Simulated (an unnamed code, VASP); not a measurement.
**Mg2TeS in two plane-wave programs**

Aim: how closely do two programs agree when they are given the same cell, functional and k mesh? The cell is taken from a series of runs on this material, whose earlier steps may have relaxed, scaled, displaced or heated it; both programs get it as it stands.

Method: plane waves, with VASP 6.6.1 beside it; PBEsol with D4, in the unnamed code.

### 1. Set-up

The structure is trigonal, space group R3m (No. 160). Conventional cell: a = 4.229 Å, b = 4.229 Å, c = 20.942 Å, α = 90.00°, β = 90.00°, γ = 120.00°. Nearest to Mg lie 3 S at 2.52 Å and 1 Te at 2.76 Å. Nearest to Mg lie 1 S at 2.43 Å and 3 Te at 2.70 Å. Nearest to Te lie 4 Mg at 2.70 to 2.76 Å. Nearest to S lie 4 Mg at 2.43 to 2.52 Å. Farther neighbours and most contacts between anions are not listed.

Structure file:

```cif
data_structure
_symmetry_space_group_name_H-M 'P 1'
_symmetry_Int_Tables_number 1
_cell_length_a 7.3953
_cell_length_b 7.3953
_cell_length_c 7.3953
_cell_angle_alpha 33.227
_cell_angle_beta 33.227
_cell_angle_gamma 33.227
_cell_volume 108.11
loop_
_atom_site_label
_atom_site_type_symbol
_atom_site_fract_x
_atom_site_fract_y
_atom_site_fract_z
_atom_site_occupancy
Mg1 Mg 0.00959 0.00959 0.00959 1
Mg2 Mg 0.48937 0.48937 0.48937 1
Te3 Te 0.87775 0.87775 0.87775 1
S4 S 0.37330 0.37330 0.37330 1
```

### 2. VASP: zone-centre phonons, PBEsol with D4

Second derivatives magnify differences that forces hide, and they need a tight electronic threshold.

Lines of VASP's logs that name or quote its potential files are left out.

Contents of INCAR:

```
SYSTEM = Mg2TeS
PREC = Accurate
ENCUT = 600
EDIFF = 1E-08
NELM = 120
ISMEAR = 0
SIGMA = 0.01
LREAL = .FALSE.
ALGO = Normal
GGA = PS
IVDW = 13
NBANDS = 14
LORBIT = 11
LWAVE = .FALSE.
LCHARG = .FALSE.
ISIF = 2
IBRION = 6
NFREE = 2
POTIM = 0.015
NSW = 1
LASPH = .TRUE.
GGA_COMPAT = .FALSE.
EFERMI = MIDGAP
KPAR = 2
```

Contents of POSCAR:

```
Mg2TeS
1.0
    2.1144560018      1.2207817418      6.9806790455
   -2.1144560018      1.2207817418      6.9806790455
    0.0000000000     -2.4415634836      6.9806790455
Mg Te S
2 1 1
Direct
    0.0095924203      0.0095924203      0.0095924203
    0.4893700914      0.4893700914      0.4893700914
    0.8777453046      0.8777453046      0.8777453046
    0.3732951837      0.3732951837      0.3732951837
```

Contents of KPOINTS:

```
Automatic mesh
0
Gamma
9 9 9
0 0 0
```

The projector-augmented-wave data sets are Mg, Te and S (PBE family, release 64).

Run with:

```bash
> mpirun -np 2 vasp_std
```

Numbers of over 12 decimals in the logs are rounded to 6 here.

Output:

```text
[banner, memory and clock lines left out]
running    2 mpi-ranks, on    1 nodes
 distrk:  each k-point on    1 cores,    2 groups
 distr:  one band on    1 cores,    1 groups

 POSCAR found type information on POSCAR MgTeS
 POSCAR found :  3 types and       4 ions
|                                                                             |
|               ----> ADVICE to this user running VASP <----                  |
|                                                                             |
|     You enforced a specific xc type in the INCAR file but a different       |
|     [... a line on the potential file left out ...]
|     I HOPE YOU KNOW WHAT YOU ARE DOING!                                     |
|                                                                             |

 LDA part: xc-table for (Slater+PW92), standard interpolation
 POSCAR, INCAR and KPOINTS ok, starting setup
 FFT: planning ... GRIDC
 FFT: planning ... GRID_SOFT
 FFT: planning ... GRID
 WAVECAR not read
 entering main loop
       N       E                     dE             d eps       ncg     rms          rms(c)
DAV:   1     0.647432932342E+02    0.64743E+02   -0.62191E+03  2380   0.100E+03
DAV:   2    -0.100754689935E+02   -0.74819E+02   -0.69064E+02  3402   0.144E+02
DAV:   3    -0.162111111544E+02   -0.61356E+01   -0.61087E+01  3160   0.454E+01
DAV:   4    -0.163073217585E+02   -0.96211E-01   -0.96192E-01  3004   0.696E+00
DAV:   5    -0.163090091094E+02   -0.16874E-02   -0.16873E-02  3252   0.898E-01    0.478E+00
DAV:   6    -0.156445999485E+02    0.66441E+00   -0.10392E+00  2554   0.492E+00    0.341E+00
DAV:   7    -0.155623358811E+02    0.82264E-01   -0.30240E-01  2974   0.268E+00    0.209E+00
DAV:   8    -0.155594098935E+02    0.29260E-02   -0.28753E-02  3554   0.129E+00    0.495E-01
DAV:   9    -0.155590370541E+02    0.37284E-03   -0.62103E-03  2860   0.527E-01    0.239E-01
DAV:  10    -0.155590856665E+02   -0.48612E-04   -0.72257E-04  3160   0.144E-01    0.159E-01
DAV:  11    -0.155591306981E+02   -0.45032E-04   -0.32919E-04  2758   0.911E-02    0.653E-02
DAV:  12    -0.155591450052E+02   -0.14307E-04   -0.57651E-05  3262   0.385E-02    0.399E-02
DAV:  13    -0.155591386445E+02    0.63608E-05   -0.23478E-05  3666   0.353E-02    0.844E-03
DAV:  14    -0.155591392601E+02   -0.61564E-06   -0.83938E-06  3016   0.151E-02    0.288E-03
DAV:  15    -0.155591392965E+02   -0.36366E-07   -0.20514E-07  3112   0.306E-03    0.191E-03
DAV:  16    -0.155591393102E+02   -0.13710E-07   -0.15769E-08  2506   0.996E-04    0.146E-03
DAV:  17    -0.155591393231E+02   -0.12945E-07   -0.50442E-09  1736   0.532E-04    0.648E-04
DAV:  18    -0.155591393325E+02   -0.94121E-08   -0.59342E-09  1514   0.448E-04
   1 F= -.16156686E+02 E0= -.16156686E+02  d E =0.000000E+00
[... from here on, the cycles between the ionic steps are left out ...]
   2 F= -.16156231E+02 E0= -.16156231E+02  d E =0.000000E+00
   3 F= -.16156231E+02 E0= -.16156231E+02  d E =0.000000E+00
   9 F= -.16155931E+02 E0= -.16155931E+02  d E =0.000000E+00
  10 F= -.16156085E+02 E0= -.16156085E+02  d E =0.000000E+00
  11 F= -.16156085E+02 E0= -.16156085E+02  d E =0.000000E+00
  12 F= -.16155978E+02 E0= -.16155978E+02  d E =0.000000E+00
  13 F= -.16155775E+02 E0= -.16155775E+02  d E =0.000000E+00
  14 F= -.16156179E+02 E0= -.16156179E+02  d E =0.000000E+00
  15 F= -.16156179E+02 E0= -.16156179E+02  d E =0.000000E+00
  16 F= -.16155835E+02 E0= -.16155835E+02  d E =0.000000E+00
 Finite differences progress:
  Degree of freedom:   8/  8
  Displacement:        1/  2
  Total:              15/ 16
 bond charge predicted
       N       E                     dE             d eps       ncg     rms          rms(c)
DAV:   1    -0.155551131779E+02    0.31347E-02   -0.93336E-01  2398   0.489E+00    0.377E-01
DAV:   2    -0.155587437625E+02   -0.36306E-02   -0.41819E-02  3040   0.130E+00    0.178E-01
DAV:   3    -0.155585556872E+02    0.18808E-03   -0.44596E-04  3058   0.164E-01    0.115E-01
DAV:   4    -0.155584471175E+02    0.10857E-03   -0.56480E-04  2992   0.132E-01    0.479E-02
DAV:   5    -0.155584525487E+02   -0.54311E-05   -0.98574E-05  2722   0.568E-02    0.162E-02
DAV:   6    -0.155584494457E+02    0.31030E-05   -0.73015E-06  3130   0.171E-02    0.457E-03
DAV:   7    -0.155584494829E+02   -0.37148E-07   -0.26765E-06  2824   0.914E-03    0.721E-03
DAV:   8    -0.155584494795E+02    0.33239E-08   -0.16338E-07  2974   0.257E-03    0.516E-03
DAV:   9    -0.155584494877E+02   -0.81252E-08   -0.28741E-08  2740   0.101E-03
  17 F= -.16155954E+02 E0= -.16155954E+02  d E =0.000000E+00
 Finite differences progress:
  Degree of freedom:   8/  8
  Displacement:        2/  2
  Total:              16/ 16
```

From OUTCAR (step 2):

```text
ion  position               nearest neighbor table
   1  0.010  0.010  0.010-   4 2.52   4 2.52   4 2.52   3 2.76
   2  0.489  0.489  0.489-   4 2.43   3 2.70   3 2.70   3 2.70
   3  0.878  0.878  0.878-   2 2.70   2 2.70   2 2.70   1 2.76
   4  0.373  0.373  0.373-   2 2.43   1 2.52   1 2.52   1 2.52

  LATTYP: Found a trigonal (rhomboedric) cell.
 ALAT       =     7.3953439528
 COS(alpha) =     0.8365027148

 Subroutine GETGRP returns: Found  6 space group operations
 (whereof  6 operations were pure point group operations)

The static configuration has the point symmetry C_3v.

 Found     85 irreducible k-points:

   k-points           NKPTS =     85   k-points in BZ     NKDIM =     85   number of bands    NBANDS=     14

   dimension x,y,z NGX =    60 NGY =   60 NGZ =   60
   dimension x,y,z NGXF=   120 NGYF=  120 NGZF=  120

   ENCUT  =  600.0 eV  44.10 Ry    6.64 a.u.  14.77 14.77 14.77*2*pi/ulx,y,z

   NELECT =      16.0000    total number of electrons

 k-points in reciprocal lattice and weights: Automatic mesh
   0.00000000  0.00000000  0.00000000       0.001
   0.11111111  0.00000000 -0.00000000       0.008
   0.22222222  0.00000000  0.00000000       0.008
   0.33333333  0.00000000 -0.00000000       0.008
   0.44444444  0.00000000  0.00000000       0.008
   0.11111111  0.11111111 -0.00000000       0.008
   0.22222222  0.11111111 -0.00000000       0.016
   0.33333333  0.11111111  0.00000000       0.016
   0.44444444  0.11111111  0.00000000       0.016
[...]
13       8.3726      0.00000
    ...

 k-point     3 :       0.2222    0.0000    0.0000
  band No.  band energies     occupation
    ...
      4      -0.4288      2.00000
      5       0.4006      2.00000
      6       0.8669      2.00000
      7       1.3982      2.00000
      8       2.2408      2.00000
      9       5.3896      0.00000
     10       6.7867      0.00000
     11       7.5037      0.00000
     12       8.2160      0.00000
     13       8.8517      0.00000
    ...

 k-point     4 :       0.3333    0.0000   -0.0000
  band No.  band energies     occupation
    ...
      4      -0.7743      2.00000
      5      -0.0859      2.00000
      6       0.2586      2.00000
      7       1.0693      2.00000
      8       1.9521      2.00000
      9       5.7389      0.00000
     10       6.5536      0.00000
     11       7.2884      0.00000
     12       8.1235      0.00000
     13       8.5790      0.00000
    ...

 k-point     5 :       0.4444    0.0000    0.0000
  band No.  band energies     occupation
    ...
      4      -0.7921      2.00000
      5      -0.2197      2.00000
      6       0.1722      2.00000
      7       0.6701      2.00000
      8       1.7839      2.00000
      9       5.6885      0.00000
     10       6.3253      0.00000
     11       7.2551      0.00000
     12       8.2180      0.00000
     13       8.3809      0.00000
    ...

  DFT-D4 for vdW energy calculation

  Edisp (eV):   -0.59750

  Total       0.03338     0.03338    -0.12405     0.00000     0.00000     0.00000
  in kB       0.49462     0.49462    -1.83839     0.00000     0.00000     0.00000
  external pressure =       -0.28 kB  Pullay stress =        0.00 kB

  energy-cutoff  :      600.00
  volume of cell :      108.11
      direct lattice vectors                 reciprocal lattice vectors
     2.114456002  1.220781742  6.980679045     0.236467441  0.136524541  0.047750846
    -2.114456002  1.220781742  6.980679045    -0.236467441  0.136524541  0.047750846
     0.000000000 -2.441563484  6.980679045     0.000000000 -0.273049082  0.047750846

 POSITION                                       TOTAL-FORCE (eV/Angst)
 -----------------------------------------------------------------------------------
      0.00000      0.00000      0.20088         0.000000      0.000000     -0.005210
      0.00000      0.00000     10.24841         0.000000     -0.000000     -0.077550
      0.00000      0.00000     18.38177         0.000000      0.000000     -0.017024
      0.00000      0.00000      7.80256         0.000000      0.000000      0.099785
 -----------------------------------------------------------------------------------
    total drift:                                0.000000      0.000000     -0.000211

  FREE ENERGIE OF THE ION-ELECTRON SYSTEM (eV)
  ---------------------------------------------------
  free  energy   TOTEN  =       -16.1559542212 eV

  energy  without entropy=      -16.1559542212  energy(sigma->0) =      -16.15595422

 Eigenvectors and eigenvalues of the dynamical matrix
 ----------------------------------------------------

   1 f  =   10.577464 THz    66.460165 2PiTHz  352.826216 cm-1    43.744856 meV
             X         Y         Z           dx          dy          dz
      0.000000  0.000000  0.200885     0.000000    0.000000    0.106108
      0.000000  0.000000 10.248407     0.000000    0.000000   -0.838070
      0.000000  0.000000 18.381775     0.000000   -0.000000    0.052344
      0.000000  0.000000  7.817562    -0.000000   -0.000000    0.532579

   2 f  =    8.553083 THz    53.740605 2PiTHz  285.300139 cm-1    35.372693 meV
             X         Y         Z           dx          dy          dz
      0.000000  0.000000  0.200885    -0.728891   -0.000004    0.000000
      0.000000  0.000000 10.248407    -0.132270   -0.000001    0.000000
      0.000000  0.000000 18.381775     0.039473    0.000000   -0.000000
      0.000000  0.000000  7.817562     0.670571    0.000004   -0.000000

   3 f  =    8.553083 THz    53.740605 2PiTHz  285.300139 cm-1    35.372693 meV
             X         Y         Z           dx          dy          dz
      0.000000  0.000000  0.200885     0.000004   -0.728891    0.000000
      0.000000  0.000000 10.248407     0.000001   -0.132270   -0.000000
      0.000000  0.000000 18.381775    -0.000000    0.039473    0.000000
      0.000000  0.000000  7.817562    -0.000004    0.670571   -0.000000

   4 f  =    7.999397 THz    50.261691 2PiTHz  266.831151 cm-1    33.082831 meV
             X         Y         Z           dx          dy          dz
      0.000000  0.000000  0.200885    -0.117325   -0.000000    0.000000
      0.000000  0.000000 10.248407     0.912499    0.000001   -0.000000
      0.000000  0.000000 18.381775    -0.384629   -0.000000   -0.000000
      0.000000  0.000000  7.817562     0.075102    0.000000   -0.000000

   5 f  =    7.999397 THz    50.261691 2PiTHz  266.831151 cm-1    33.082831 meV
             X         Y         Z           dx          dy          dz
      0.000000  0.000000  0.200885    -0.000000    0.117325   -0.000000
      0.000000  0.000000 10.248407     0.000001   -0.912499    0.000000
      0.000000  0.000000 18.381775    -0.000000    0.384629    0.000000
      0.000000  0.000000  7.817562     0.000000   -0.075102    0.000000

   6 f  =    7.817576 THz    49.119279 2PiTHz  260.766268 cm-1    32.330882 meV
             X         Y         Z           dx          dy          dz
      0.000000  0.000000  0.200885     0.000000    0.000000    0.913777
      0.000000  0.000000 10.248407    -0.000000   -0.000000   -0.116547
      0.000000  0.000000 18.381775     0.000000    0.000000   -0.173287
      0.000000  0.000000  7.817562    -0.000000   -0.000000   -0.348424

   7 f  =    5.734004 THz    36.027808 2PiTHz  191.265779 cm-1    23.713924 meV
             X         Y         Z           dx          dy          dz
      0.000000  0.000000  0.200885    -0.000000   -0.000000   -0.192435
      0.000000  0.000000 10.248407    -0.000000   -0.000000   -0.409137
      0.000000  0.000000 18.381775     0.000000    0.000000    0.595536
      0.000000  0.000000  7.817562    -0.000000   -0.000000   -0.664013

   8 f  =    1.662690 THz    10.446987 2PiTHz   55.461357 cm-1     6.876329 meV
             X         Y         Z           dx          dy          dz
      0.000000  0.000000  0.200885     0.581497   -0.000030   -0.000000
      0.000000  0.000000 10.248407    -0.182378    0.000009   -0.000000
      0.000000  0.000000 18.381775    -0.488050    0.000025   -0.000000
      0.000000  0.000000  7.817562     0.624825   -0.000032   -0.000000

   9 f  =    1.662690 THz    10.446987 2PiTHz   55.461357 cm-1     6.876329 meV
             X         Y         Z           dx          dy          dz
      0.000000  0.000000  0.200885    -0.000030   -0.581497   -0.000000
      0.000000  0.000000 10.248407     0.000009    0.182378   -0.000000
      0.000000  0.000000 18.381775     0.000025    0.488050   -0.000000
      0.000000  0.000000  7.817562    -0.000032   -0.624825   -0.000000

  10 f/i=    0.001208 THz     0.007590 2PiTHz    0.040294 cm-1     0.004996 meV
             X         Y         Z           dx          dy          dz
      0.000000  0.000000  0.200885     0.000000   -0.000000   -0.341644
      0.000000  0.000000 10.248407     0.000000   -0.000000   -0.341559
      0.000000  0.000000 18.381775     0.000000   -0.000000   -0.782668
      0.000000  0.000000  7.817562     0.000000   -0.000000   -0.392489

  11 f/i=    0.001699 THz     0.010675 2PiTHz    0.056673 cm-1     0.007027 meV
             X         Y         Z           dx          dy          dz
      0.000000  0.000000  0.200885     0.293043   -0.175899    0.000000
      0.000000  0.000000 10.248407     0.292759   -0.175728    0.000000
      0.000000  0.000000 18.381775     0.670916   -0.402717    0.000000
      0.000000  0.000000  7.817562     0.336782   -0.202153    0.000000

  12 f/i=    0.001699 THz     0.010675 2PiTHz    0.056673 cm-1     0.007027 meV
             X         Y         Z           dx          dy          dz
      0.000000  0.000000  0.200885     0.175899    0.293043   -0.000000
      0.000000  0.000000 10.248407     0.175728    0.292759   -0.000000
      0.000000  0.000000 18.381775     0.402717    0.670916   -0.000000
      0.000000  0.000000  7.817562     0.202153    0.336782   -0.000000

 ELASTIC MODULI CONTR FROM IONIC RELAXATION (kBar)
 Direction    XX          YY          ZZ          XY          YZ          ZX
 --------------------------------------------------------------------------------
 XX        -211.6649     57.4475    114.6194     -0.0000    110.3650      0.0000
 YY          57.4475   -211.6649    114.6194      0.0000   -110.3650     -0.0000
 ZZ         114.6194    114.6194   -316.9328     -0.0000     -0.0000      0.0000
 XY          -0.0000      0.0000     -0.0000   -134.5562      0.0000    110.3650
 YZ         110.3650   -110.3650     -0.0000      0.0000    -98.7816     -0.0000
 ZX           0.0000     -0.0000      0.0000    110.3650     -0.0000    -98.7816
 --------------------------------------------------------------------------------

 total charge
# of ion       s       p       d       tot
------------------------------------------
    1        0.158   0.127   0.030   0.315
    2        0.180   0.154   0.033   0.367
    3        1.339   2.195   0.012   3.547
    4        1.307   2.447   0.000   3.754
--------------------------------------------------
tot          2.985   4.922   0.075   7.982

[... 1 further part left out ...]
```

CONTCAR:

```
Mg2TeS
   1.00000000000000
     2.1144560017999998    1.2207817418000000    6.9806790454999996
    -2.1144560017999998    1.2207817418000000    6.9806790454999996
     0.0000000000000000   -2.4415634836000000    6.9806790454999996
  Mg              Te              S
     2     1     1
Direct
     0.0095924203000024    0.0095924203000024    0.0095924203000024
     0.4893700913999979    0.4893700913999979    0.4893700913999979
     0.8777453045999977    0.8777453045999977    0.8777453045999977
     0.3725789210030046    0.3725789210030046    0.3725789210030046
```

The last energy, forces, stress and levels in OUTCAR belong to the last displaced cell, not to the cell of POSCAR.

Levels, forces or a CONTCAR printed for this step are those of its last displaced cell, not of the structure at rest.

(Continued in part 2 of 2.)

[Lines on the potential files, build, host, timing and source positions are cut from VASP's logs without a mark.]

[Logs are printed without paths, hosts, clocks, repeated set-up lines and the standing remarks that a program may print on its own settings, such as how far it seeks lower states.]

[Hosts, paths, dates, database ids (printed as entryN), source tags and the programs' standing remarks are cut or masked in the printed files.]

[VASP runs that did not converge can be left out without a line of their own.]
